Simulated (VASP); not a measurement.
# YAu (P4/mmm) in VASP: notebook

The runs below take YAu through single point, with PBEsol.

Program: VASP 6.6.1. These are calculated values, not measurements. Logs are shortened: lines on timing, memory, paths and dates and some standing lists are left out, and cuts for length are marked.

## 1. The cell of the first run

The structure is tetragonal, space group P4/mmm (No. 123). The conventional cell has a = 3.648 Å, b = 3.648 Å, c = 3.559 Å, α = 90.00°, β = 90.00°, γ = 90.00°. Y (site symmetry 4/mmm) has 8 Au at 3.13 Å and 6 Y at 3.56 to 3.65 Å within 4.1 Å. Au (site symmetry 4/mmm) has 8 Y at 3.13 Å and 6 Au at 3.56 to 3.65 Å within 4.1 Å.

## 2. Single point, PBEsol (strain +0.025 along x and y, +0.000 along z)

INCAR

```
SYSTEM = YAu
ALGO = Fast
EDIFF = 1E-6
ENCUT = 520
GGA = PS
ISIF = 2
ISMEAR = 0
LASPH = .True.
LCHARG = .True.
LELF = .True.
LREAL = .False.
LVHAR = .True.
LWAVE = .False.
NBANDS = 18
NELM = 60
PREC = Accurate
SIGMA = 0.15
```

KPOINTS

```
k-points
0
Gamma
  14 14 14
  0 0 0
```

POSCAR

```
YAu
1.0
    3.6479750000      0.0000000000      0.0000000000
    0.0000000000      3.6479750000      0.0000000000
    0.0000000000      0.0000000000      3.5590000000
Y Au
1 1
Direct
    0.5000000000      0.5000000000      0.5000000000
    0.0000000000      0.0000000000      0.0000000000
```

Potentials or basis: VASP PAW PBE potentials, release 64 (Y_sv, Au).

Run with:

```sh
> cat potpaw_PBE.64/Y_sv/POTCAR potpaw_PBE.64/Au/POTCAR > POTCAR
> mpirun -np 1 vasp_std > vasp.out
```

OUTCAR:

```text
SYSTEM = YAu
   EDIFF = 1E-6
   ENCUT = 520
   GGA = PS
   ISIF = 2
   ISMEAR = 0
   LASPH = .True.
   LREAL = .False.
   NELM = 60
   PREC = Accurate

 ion  position               nearest neighbor table
   1  0.500  0.500  0.500-   2 3.13   2 3.13   2 3.13   2 3.13   2 3.13   2 3.13   2 3.13   2 3.13

   2  0.000  0.000  0.000-   1 3.13   1 3.13   1 3.13   1 3.13   1 3.13   1 3.13   1 3.13   1 3.13

  LATTYP: Found a simple tetragonal cell.
 ALAT       =     3.6479750000
 C/A-ratio  =     0.9756097561

  Lattice vectors:

 A1 = (   3.6479750000,   0.0000000000,   0.0000000000)
 A2 = (   0.0000000000,   3.6479750000,   0.0000000000)
 A3 = (   0.0000000000,   0.0000000000,   3.5590000000)

Analysis of symmetry for initial positions (statically):
=====================================================================
 Subroutine PRICEL returns:
 Original cell was already a primitive cell.

 Routine SETGRP: Setting up the symmetry group for a
 simple tetragonal supercell.

 Subroutine GETGRP returns: Found 16 space group operations
 (whereof 16 operations were pure point group operations)
 out of a pool of 16 trial point group operations.

The static configuration has the point symmetry D_4h.

Analysis of symmetry for dynamics (positions and initial velocities):
=====================================================================
 Subroutine PRICEL returns:
 Original cell was already a primitive cell.

 Routine SETGRP: Setting up the symmetry group for a
 simple tetragonal supercell.

 Subroutine GETGRP returns: Found 16 space group operations
 (whereof 16 operations were pure point group operations)
 out of a pool of 16 trial point group operations.

The dynamic configuration has the point symmetry D_4h.

 Subroutine INISYM returns: Found 16 space group operations
 (whereof 16 operations are pure point group operations),
 and found     1 'primitive' translations

----------------------------------------------------------------------------------------

                                     Primitive cell

  volume of cell :      47.3622

  direct lattice vectors                    reciprocal lattice vectors
     3.647975000  0.000000000  0.000000000     0.274124686  0.000000000  0.000000000
     0.000000000  3.647975000  0.000000000     0.000000000  0.274124686  0.000000000
     0.000000000  0.000000000  3.559000000     0.000000000  0.000000000  0.280977803

  length of vectors
     3.647975000  3.647975000  3.559000000     0.274124686  0.274124686  0.280977803

  position of ions in fractional coordinates (direct lattice)
     0.500000000  0.500000000  0.500000000
     0.000000000  0.000000000  0.000000000

  ion indices of the primitive-cell ions
   primitive index   ion index
                 1           1
                 2           2

----------------------------------------------------------------------------------------

 KPOINTS: k-points

Automatic generation of k-mesh.
 Grid dimensions read from file:
 generate k-points for:   14   14   14

 Generating k-lattice:

  Cartesian coordinates                     Fractional coordinates (reciprocal lattice)
     0.019580335  0.000000000  0.000000000     0.071428571  0.000000000  0.000000000
     0.000000000  0.019580335  0.000000000     0.000000000  0.071428571  0.000000000
     0.000000000  0.000000000  0.020069843     0.000000000  0.000000000  0.071428571

  Length of vectors
     0.019580335  0.019580335  0.020069843

  Shift w.r.t. Gamma in fractional coordinates (k-lattice)
     0.000000000  0.000000000  0.000000000

 Subroutine IBZKPT returns following result:
 ===========================================

 Found    288 irreducible k-points:

 Following reciprocal coordinates:
            Coordinates               Weight
  0.000000  0.000000  0.000000      1.000000
  0.071429  0.000000  0.000000      4.000000
  0.142857  0.000000  0.000000      4.000000
  0.214286  0.000000  0.000000      4.000000
  0.285714  0.000000  0.000000      4.000000
  0.357143  0.000000  0.000000      4.000000
[... 16 lines left out ...]
  0.285714  0.214286  0.000000      8.000000
  0.357143  0.214286  0.000000      8.000000
 [... further k-points ...]
   k-points           NKPTS =    288   k-points in BZ     NKDIM =    288   number of bands    NBANDS=     18
   number of dos      NEDOS =    301   number of ions     NIONS =      2
   total plane-waves  NPLWV =  21952
   dimension x,y,z NGX =    28 NGY =   28 NGZ =   28
   dimension x,y,z NGXF=    56 NGYF=   56 NGZF=   56
   ions per type =               1   1
   NGX,Y,Z   is equivalent  to a cutoff of  12.76, 12.76, 13.08 a.u.
   NGXF,Y,Z  is equivalent  to a cutoff of  25.52, 25.52, 26.16 a.u.
 SYSTEM =  YAu
   PREC   = accura    normal or accurate (medium, high low for compatibility)
   ISTART =      0    job   : 0-new  1-cont  2-samecut
   ICHARG =      2    charge: 1-file 2-atom 10-const
   ISPIN  =      1    spin polarized calculation?
   LNONCOLLINEAR =      F non collinear calculations
   LSORBIT =      F    spin-orbit coupling
   LASPH  =      T    aspherical Exc in radial PAW
   ENCUT  =  520.0 eV  38.22 Ry    6.18 a.u.   6.78  6.78  6.62*2*pi/ulx,y,z
   NELM   =     60;   NELMIN=  2; NELMDL= -5     # of ELM steps
   EDIFF  = 0.1E-05   stopping-criterion for ELM
   LREAL  =      F    real-space projection
   EDIFFG = 0.1E-04   stopping-criterion for IOM
   NSW    =      0    number of steps for IOM
   IBRION =     -1    ionic relax: 0-MD 1-quasi-New 2-CG
   NFREE  =      0    steps in history (QN), initial steepest desc. (CG)
   ISIF   =      2    stress and relaxation
   ISYM   =      2    0-nonsym 1-usesym 2-fastsym
   POTIM  = 0.5000    time-step for ionic-motion
   TEBEG  =    0.0;   TEEND  =   0.0 temperature during run
   PSTRESS=    0.0 pullay stress
   NELECT =      22.0000    total number of electrons
   NUPDOWN=      -1.0000    fix difference up-down
   EMIN   =  10.00;   EMAX   =-10.00  energy-range for DOS
   EFERMI =   0.00;   METHOD = LEGACY
   ISMEAR =     0;   SIGMA  =   0.15  broadening in eV -4-tet -1-fermi 0-gaus
   EFERMI_NEDOS =   21; number of points for ismear=-14 and -15
   IALGO  =     68    algorithm
   IMIX   =      4    mixing-type and parameters
     AMIX     =   0.40;   BMIX     =  1.00
     AMIX_MAG =   1.60;   BMIX_MAG =  1.00
  volume/ion in A,a.u.               =      23.68       159.81
  Fermi-wavevector in a.u.,A,eV,Ry     =   1.267862  2.395911 21.870996  1.607473
  Thomas-Fermi vector in A             =   2.400987
   LORBIT       =      0    0 simple, 1 ext, 2 COOP (PROOUT), +10 PAW based schemes
   GGA     = PS    functional components
   LHFCALC =     F    Hartree Fock is set to
   AEXX    =    0.0000 exact exchange contribution
   IVDW    =     0    specifies the selected vdW correction
   LEPSILON=     F    determine dielectric tensor
   LRPA    =     F    only Hartree local field effects (RPA)
 non-spin polarized calculation
 RMM-DIIS sequential band-by-band and
 Gauss-broadening in eV      SIGMA  =   0.15
  energy-cutoff  :      520.00
  volume of cell :       47.36
 maximum number of plane-waves:      1308
 NGX is ok and might be reduce to    28
   NGX = 13   NGY = 13   NGZ = 13

 number of electron      21.9999999 magnetization

 Free energy of the ion-electron system (eV)
  ---------------------------------------------------
  ext. energy  EPLUGINS =         0.00000000
  ---------------------------------------------------
  free energy    TOTEN  =       -12.44477950 eV

  energy without entropy =      -12.43225080  energy(sigma->0) =      -12.43851515

 E-fermi :   5.7354     XC(G=0): -10.9740

 val. band max:        5.7252559630   @ k =   0.5000   0.5000   0.0714
 cond. band min:       5.7477276799   @ k =   0.1429   0.0714   0.2857
 fundamental gap:      0.0224717169
 Fermi energy:         5.7354142637

 k-point     1 :       0.0000    0.0000    0.0000
  band No.  band energies     occupation
      1     -37.3099      2.00000
      2     -17.1842      2.00000
      3     -17.1842      2.00000
      4     -17.1571      2.00000
      5      -1.6141      2.00000
      6       0.3377      2.00000
[... 10 lines left out ...]
     17      11.0613      0.00000
     18      11.6014      0.00000

 k-point     2 :       0.0714    0.0000    0.0000
  band No.  band energies     occupation
      1     -37.3090      2.00000
      2     -17.1989      2.00000
      3     -17.1833      2.00000
      4     -17.1562      2.00000
      5      -1.5352      2.00000
      6       0.3577      2.00000
[... 10 lines left out ...]
     17      11.5989      0.00000
     18      12.0433      0.00000

 k-point     3 :       0.1429    0.0000    0.0000
  band No.  band energies     occupation
      1     -37.3064      2.00000
      2     -17.2398      2.00000
      3     -17.1808      2.00000
      4     -17.1537      2.00000
      5      -1.3039      2.00000
      6       0.4083      2.00000
[... 10 lines left out ...]
     17      12.5220      0.00000
     18      12.9099      0.00000

 k-point     4 :       0.2143    0.0000    0.0000
  band No.  band energies     occupation
      1     -37.3026      2.00000
      2     -17.2981      2.00000
      3     -17.1772      2.00000
      4     -17.1501      2.00000
      5      -0.9385      2.00000
      6       0.4840      2.00000
[... 375 lines left out ...]
      4     -17.1416      2.00000
      5      -0.4248      2.00000
      6       0.6523      2.00000
[... 10 lines left out ...]
     17      11.9258      0.00000
     18      14.8946      0.00000

 k-point    23 :       0.2857    0.2143    0.0000
  band No.  band energies     occupation
      1     -37.2916      2.00000
      2     -17.3475      2.00000
      3     -17.2773      2.00000
      4     -17.1367      2.00000
      5      -0.1276      2.00000
      6       0.7176      2.00000
[... 10 lines left out ...]
     17      12.3475      0.00000
     18      15.5235      0.00000

 k-point    24 :       0.3571    0.2143    0.0000
  band No.  band energies     occupation
      1     -37.2880      2.00000
      2     -17.4009      2.00000
      3     -17.2715      2.00000
      4     -17.1323      2.00000
      5       0.1253      2.00000
      6       0.7527      2.00000
[... 10 lines left out ...]
     17      12.9439      0.00000
     18      15.8093      0.00000

 [... further k-points ...]

------------------------ aborting loop because EDIFF is reached ----------------------------------------

  FORCE on cell =-STRESS in cart. coord.  units (eV):
  Direction    XX          YY          ZZ          XY          YZ          ZX
  --------------------------------------------------------------------------------------
  -------------------------------------------------------------------------------------
  Total       -1.6011265     -1.6011265     -1.1952153      0.0000000      0.0000000      0.0000000
  in kB      -54.1632284    -54.1632284    -40.4319815      0.0000000      0.0000000      0.0000000
  external PRESSURE =     -49.5861461 kB  Pullay stress =       0.0000000 kB

 VOLUME and BASIS-vectors are now :
 -----------------------------------------------------------------------------
  energy-cutoff  :      520.00
  volume of cell :       47.36
      direct lattice vectors                 reciprocal lattice vectors
     3.647975000  0.000000000  0.000000000     0.274124686  0.000000000  0.000000000
     0.000000000  3.647975000  0.000000000     0.000000000  0.274124686  0.000000000
     0.000000000  0.000000000  3.559000000     0.000000000  0.000000000  0.280977803

 POSITION                                       TOTAL-FORCE (eV/Angst)
 -----------------------------------------------------------------------------------
      1.82399      1.82399      1.77950         0.000000      0.000000      0.000000
      0.00000      0.00000      0.00000         0.000000      0.000000      0.000000
 -----------------------------------------------------------------------------------
    total drift:                                0.000000      0.000000      0.000000

  FREE ENERGIE OF THE ION-ELECTRON SYSTEM (eV)
  ---------------------------------------------------
  free  energy   TOTEN  =       -12.4447795044 eV

  energy  without entropy=      -12.4322508002  energy(sigma->0) =      -12.43851515
```

Run time: 7 min. Hardware: 1 thread of Oxide Virtual Turin-like, shared host; peak memory 0.36 GiB.

Results:

```
Free energy            : -12.4448 eV
Pressure               : -5.0 GPa
Band gap on the k mesh : zero (bands 11 and 12 overlap by 2.39 eV)
```

Levels at points of the mesh, in eV from the Fermi level:
| k point | band 9 | band 10 | band 11 | band 12 | band 13 | band 14 |
| --- | --- | --- | --- | --- | --- | --- |
| (0.00, 0.00, 0.00) | -4.25 | -4.25 | 0.81 | 0.95 | 4.24 | 4.31 |
| (0.50, 0.00, 0.00) | -4.11 | -3.27 | -3.00 | 0.03 | 1.30 | 1.59 |
| (0.50, 0.50, 0.00) | -3.66 | -2.83 | 0.12 | 0.12 | 1.17 | 3.65 |
| (0.00, 0.00, 0.50) | -4.16 | -3.17 | -2.77 | 0.14 | 1.26 | 1.26 |
| (0.50, 0.00, 0.50) | -3.61 | -2.64 | 0.20 | 0.27 | 1.43 | 3.48 |
| (0.50, 0.50, 0.50) | -3.57 | -1.63 | -1.63 | -1.56 | -0.10 | 5.12 |

Caveat: the cell differs from its parent crystal (strain +0.025 along x and y, +0.000 along z); the cell stands under tension; the PAW data sets were made with another functional, which shifts forces and pressure a little; spin-orbit coupling is left out, which moves the levels of the heavy elements.

## 3. Single point, PBEsol (strain +0.050 along x and y, +0.000 along z)

INCAR

```
SYSTEM = YAu
PREC = Accurate ; ENCUT = 520
EDIFF = 1E-7 ; ISMEAR = 0
SIGMA = 0.15 ; LREAL = .FALSE.
LASPH = .TRUE. ; NELM = 60
ALGO = Fast ; ISIF = 2
LWAVE = .FALSE. ; LCHARG = .TRUE.
GGA = PS ; LELF = .TRUE.
LVHAR = .TRUE. ; NBANDS = 18
```

KPOINTS

```
regular mesh
0
G
  14 14 14
  0 0 0
```

POSCAR

```
YAu
1.0
    3.7369500000      0.0000000000      0.0000000000
    0.0000000000      3.7369500000      0.0000000000
    0.0000000000      0.0000000000      3.5590000000
Y Au
1 1
Direct
    0.5000000000      0.5000000000      0.5000000000
    0.0000000000      0.0000000000      0.0000000000
```

Potentials or basis: VASP PAW PBE potentials, release 64 (Y_sv, Au).

Run with:

```sh
> cat potpaw_PBE.64/Y_sv/POTCAR potpaw_PBE.64/Au/POTCAR > POTCAR
> mpirun -np 1 vasp_std > vasp.out
```

It took 9.1 min on 1 thread of Oxide Virtual Turin-like, shared host; peak memory 0.37 GiB.

It converged, with:

```
Free energy            : -12.3386 eV
Pressure               : -8.1 GPa
Band gap on the k mesh : zero (bands 11 and 12 overlap by 2.22 eV)
```

Stress tensor (GPa, compression positive):
```
-9.05  0.00  0.00
 0.00 -9.05  0.00
 0.00  0.00 -6.29
```

Levels at points of the mesh, in eV from the Fermi level:
```csv
k point,band 7,band 8,band 9,band 10,band 11,band 12,band 13,band 14,band 15,band 16
"(0.00, 0.00, 0.00)",-5.16,-4.23,-4.09,-4.09,0.68,0.95,3.96,4.10,4.10,4.97
"(0.50, 0.00, 0.00)",-4.33,-4.22,-3.98,-3.20,-3.04,0.05,1.20,1.75,3.71,4.64
"(0.50, 0.50, 0.00)",-4.48,-4.48,-3.62,-2.88,0.02,0.02,0.91,3.52,3.52,4.60
"(0.00, 0.00, 0.50)",-4.36,-4.36,-4.06,-3.00,-2.62,0.26,1.14,1.14,3.50,5.43
"(0.50, 0.00, 0.50)",-4.67,-4.64,-3.54,-2.53,0.18,0.30,1.40,3.18,3.43,4.87
"(0.50, 0.50, 0.50)",-4.65,-3.58,-3.47,-1.52,-1.52,-1.38,-0.17,4.77,5.04,6.23
```

Caveat: the cell differs from its parent crystal (strain +0.050 along x and y, +0.000 along z); the cell stands under tension; the PAW data sets were made with another functional, which shifts forces and pressure a little; spin-orbit coupling is left out, which moves the levels of the heavy elements.

[end of part 1 of 3]

The gap in the log of VASP goes by the Fermi energy; the results here count the filled bands.